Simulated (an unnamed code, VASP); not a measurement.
# ZrO2 (Cubic zirconia): VASP beside the unnamed code, part 3 of 3

One calculation is typed for both programs; each brings its own data sets. How far apart do they land? The cell is taken from a series of runs on this material, whose earlier steps may have relaxed, scaled, displaced or heated it; both programs get it as it stands.

VASP 6.6.1 and the unnamed code.

So far: The structure; VASP: zone-centre phonons, LDA, pair 1; the unnamed code: zone-centre phonons, LDA, pair 1; Differences.

### Step 5. VASP: zone-centre phonons, LDA, pair 2

Level of this step: LDA; plane waves and PAW (O, Zr_sv) (VASP).

Second derivatives magnify differences that forces hide, and they need a tight electronic threshold. The cell compared in this pair holds 33.85 Å³, against 33.31 Å³ for the pair before.

Input file INCAR:

```
SYSTEM = ZrO2
PREC = Accurate
ENCUT = 600
EDIFF = 1E-08
NELM = 120
ISMEAR = 0
SIGMA = 0.01
LREAL = .FALSE.
ALGO = Normal
GGA = PW92
NBANDS = 18
LASPH = .TRUE.
LORBIT = 11
LWAVE = .FALSE.
LCHARG = .FALSE.
ISIF = 2
IBRION = 8
LEPSILON = .TRUE.
GGA_COMPAT = .FALSE.
EFERMI = MIDGAP
KPAR = 2
```

Input file POSCAR:

```
ZrO2
1.0
    0.0000000000      2.6137663481      2.4773994045
    2.6137663481      0.0000000000      2.4773994045
    2.6137663481      2.6137663481      0.0000000000
O Zr
2 1
Direct
    0.2500000000      0.2500000000      0.2500000000
    0.7500000000      0.7500000000      0.7500000000
    0.0000000000      0.0000000000      0.0000000000
```

Input file KPOINTS:

```
Automatic mesh
0
Gamma
8 8 8
0 0 0
```

PAW data sets: O and Zr_sv (LDA family, release 64).

On the command line:

```
> mpirun -np 2 vasp_std
```

Numbers of over 12 decimals in the logs are rounded to 6 here.

The program printed:

```text
[banner, memory and clock lines left out]
running    2 mpi-ranks, on    1 nodes
[...]
[... a notice as in an earlier step ...]

 LDA part: xc-table for (Slater(with rela. corr.)+PW92), standard interpolation
 POSCAR, INCAR and KPOINTS ok, starting setup
[...]
entering main loop
       N       E                     dE             d eps       ncg     rms          rms(c)
DAV:   1     0.197897692530E+03    0.19790E+03   -0.15547E+04  2124   0.153E+03
DAV:   2    -0.273291265714E+02   -0.22523E+03   -0.21956E+03  2616   0.372E+02
DAV:   3    -0.371560950860E+02   -0.98270E+01   -0.97846E+01  2838   0.753E+01
DAV:   4    -0.375078267326E+02   -0.35173E+00   -0.35148E+00  2978   0.107E+01
[...]
DAV:  14    -0.312043613807E+02   -0.10048E-07   -0.45371E-07  2492   0.576E-03    0.323E-03
DAV:  15    -0.312043613646E+02    0.16092E-07   -0.49655E-08  2388   0.207E-03    0.429E-04
DAV:  16    -0.312043613642E+02    0.36152E-09   -0.32353E-09  1118   0.445E-04
   1 F= -.31204361E+02 E0= -.31204361E+02  d E =0.000000E+00
[...]
RMM:  33    -0.673242335495E+00    0.10564E-08   -0.10637E-07  4585   0.924E-06    0.488E-06
 first order change of Fermi-energy   0.13062E-03
 force on displaced ion       3 direction 1 :  -2.851   0.000   0.000
 Born effective charge ion    3 direction 1 :   5.855   0.000   0.000
 Linear response progress:
  Degree of freedom:   4/  4
       N       E                     dE             d eps       ncg     rms          rms(c)
RMM:   1    -0.710995443502E+00   -0.71100E+00    0.17528E+00  2691   0.118E+01
RMM:   2    -0.672837601639E+00    0.38158E-01   -0.95416E-02  3285   0.209E+00    0.195E-01
RMM:   3    -0.674484987200E+00   -0.16474E-02   -0.29583E-02  3664   0.621E-01    0.731E-02
RMM:   4    -0.676160394691E+00   -0.16754E-02   -0.90893E-03  4675   0.265E-01    0.470E-02
[...]
RMM:  13    -0.676437391685E+00   -0.92422E-08    0.56487E-07  5193   0.870E-04    0.139E-04
RMM:  14    -0.676437066202E+00    0.32548E-06    0.13885E-07  4584   0.753E-04    0.125E-04
RMM:  15    -0.676436669343E+00    0.39686E-06    0.44843E-07  5009   0.520E-04    0.135E-04
 first order change of Fermi-energy  -0.35605E-03
 force on displaced ion       3 direction 3 :   0.000   0.000  -3.291
 Born effective charge ion    3 direction 3 :   0.000   0.000   5.520
 Born effective charges drift removed
 Linear response finished
```

OUTCAR, selected parts (step 5):

```text
  Total       -4.7159096     -4.7159096      0.0366739      0.0000000      0.0000000      0.0000000
  in kB     -223.2114685   -223.2114685      1.7358322      0.0000000      0.0000000      0.0000000
  external PRESSURE =    -148.2290349 kB  Pullay stress =       0.0000000 kB

 POSITION                                       TOTAL-FORCE (eV/Angst)
 -----------------------------------------------------------------------------------
      1.30688      1.30688      1.23870         0.000000      0.000000     -0.000000
      3.92065      3.92065      3.71610        -0.000000     -0.000000     -0.000000
      0.00000      0.00000      0.00000         0.000000      0.000000      0.000000
 -----------------------------------------------------------------------------------
    total drift:                                0.000000     -0.000000      0.000000

 MACROSCOPIC STATIC DIELECTRIC TENSOR (including local field effects in DFT)
 ------------------------------------------------------
           6.054866     0.000000    -0.000000
           0.000000     6.054866    -0.000000
           0.000000    -0.000000     5.703307
 ------------------------------------------------------

 MACROSCOPIC STATIC DIELECTRIC TENSOR IONIC CONTRIBUTION
 ------------------------------------------------------
          64.321598    -0.000000    -0.000000
          -0.000000    64.321598    -0.000000
          -0.000000    -0.000000    49.791325
 ------------------------------------------------------

[... 1 part as in an earlier step ...]

[... 1 further part left out ...]
```

### Step 6. The unnamed code: zone-centre phonons, LDA, pair 2

The same cell, functional (in two slightly different forms) and mesh now go to the unnamed code, which takes its cutoff from its data sets.

The cell is taken from a series of runs on this material, whose earlier steps may have relaxed, scaled, displaced or heated it; both programs get it as it stands.

Input file input.yaml:

```yaml
crystal:
  lattice:
    - [0.0, 2.6137663481, 2.4773994045]
    - [2.6137663481, 0.0, 2.4773994045]
    - [2.6137663481, 2.6137663481, 0.0]
  atoms:
    - { symbol: O, position: [0.25, 0.25, 0.25] }
    - { symbol: O, position: [0.75, 0.75, 0.75] }
    - { symbol: Zr, position: [0.0, 0.0, 0.0] }
kpoints:
  mp_grid: { grid: [8, 8, 8] }
hamiltonian:
  xc: lda
  pseudopotentials: { kind: paw, paw: { folder: soft_1 }, xc_functional: pbe }
scf:
  occupations: { method: fixed }
output:
  eigenvalues: true
phonons:
  method: dfpt
  dielectric: true
  rigid_motions: translations
```

On the command line:

```
> dft run input.yaml --threads 4 --pin off --max-ram 10240MiB --backend cpu --events-out ev --progress --plain --runs-dir out
```

The program printed:

```text
[...]
Crystal: 3 atoms, lattice volume = 33.850 Å³
Basis set: ecut = 420 eV, 653 PW (Γ), exchange–correlation on 50×50×50 points (8 copies of the dense FFT grid, shifted against one another)
Bands: 16, of which v1, the nominal top of the filled ones, is band 12 counted from 1 (11 counted from 0)
Symmetry: 16 space group operations
k-points: 260 of 512 (irreducible under 1 space group operation, time reversal used)
[...]
optical modes at Γ + LO–TO along q̂ = [1.0000, 0.0000, 0.0000]:
      ω (cm⁻¹)  modes    IR ((D/Å)²/amu)
[...]
optical modes at Γ + LO–TO along q̂ = [0.0000, 1.0000, 0.0000]:
      ω (cm⁻¹)  modes    IR ((D/Å)²/amu)
[...]
optical modes at Γ + LO–TO along q̂ = [0.0000, 0.0000, 1.0000]:
      ω (cm⁻¹)  modes    IR ((D/Å)²/amu)
        174.01      2            66.7958
        491.27      2             0.0000
        583.82      1             0.0000
        602.92      1            29.6614
[key lines of the parts left out:]
SCF converged after 8 iterations
Free energy (F): -5193.389233 eV
Fermi energy:    11.727488 eV
```

The job ended after 2 min (4 threads of Intel Xeon at 2.50GHz (Skylake/Cascade Lake), shared host; peak memory 0.82 GiB).

### Step 7. Differences

What differs besides the data sets and the points named for the pairs above, as far as they apply: VASP's response is taken on the typed mesh, the unnamed code refines its own for the field response alone. Total energies have different zeros and are not compared.

Both answers:

```
                                     quantity  unnamed  VASP  difference
                                        ε∞ xx    6.05   6.05     -0.15 %
                                        ε∞ yy    6.05   6.05     -0.15 %
                                        ε∞ zz    5.69   5.70     -0.16 %
 Born charge of O1 (mean of the diagonal) (e)   -2.87  -2.87        0.00
Born charge of Zr3 (mean of the diagonal) (e)    5.74   5.74        0.00
                   optical mode 1 to 2 (cm⁻¹)   174.0  180.8     -3.77 %
                        optical mode 3 (cm⁻¹)   187.9  193.1     -2.72 %
                   optical mode 4 to 5 (cm⁻¹)   491.3  493.2     -0.39 %
                        optical mode 6 (cm⁻¹)   583.8  585.8     -0.34 %
```

Modes are paired by rising frequency, not by their patterns, so a pair may set unlike modes beside each other; they are those without the splitting of longitudinal modes.

### Step 8. Summary of results

| Quantity | Value |
| --- | --- |
| r.m.s. difference of the optical zone-centre modes, each program's sorted by frequency (zone-centre phonons, LDA, pair 1) | 4.4 cm⁻¹ |
| difference in optical mode 1 to 2 (zone-centre phonons, LDA, pair 1) | -3.0 % |
| r.m.s. difference of the optical zone-centre modes, each program's sorted by frequency (zone-centre phonons, LDA, pair 2) | 4.7 cm⁻¹ |
| difference in optical mode 1 to 2 (zone-centre phonons, LDA, pair 2) | -3.8 % |

What this shows: The r.m.s. difference of the optical zone-centre modes, each program's sorted by frequency is 4.4 cm⁻¹ (zone-centre phonons, LDA, pair 1). Among the rows given in per cent, the largest difference of the zone-centre phonons, LDA, pair 1 pair is in optical mode 1 to 2, -3.0 %. Among the rows given in per cent, the largest difference of the zone-centre phonons, LDA, pair 2 pair is in optical mode 1 to 2, -3.8 %. Such differences can come from data sets, numerical settings and the points named under the comparisons, not from the functional's error against experiment.

[Lines on the potential files, build, host, timing and source positions are cut from VASP's logs without a mark.]

[Logs are printed without paths, hosts, clocks, repeated set-up lines and the standing remarks that a program may print on its own settings, such as how far it seeks lower states.]

[Hosts, paths, dates, database ids (printed as entryN), source tags and the programs' standing remarks are cut or masked in the printed files.]

[VASP runs that did not converge can be left out without a line of their own.]
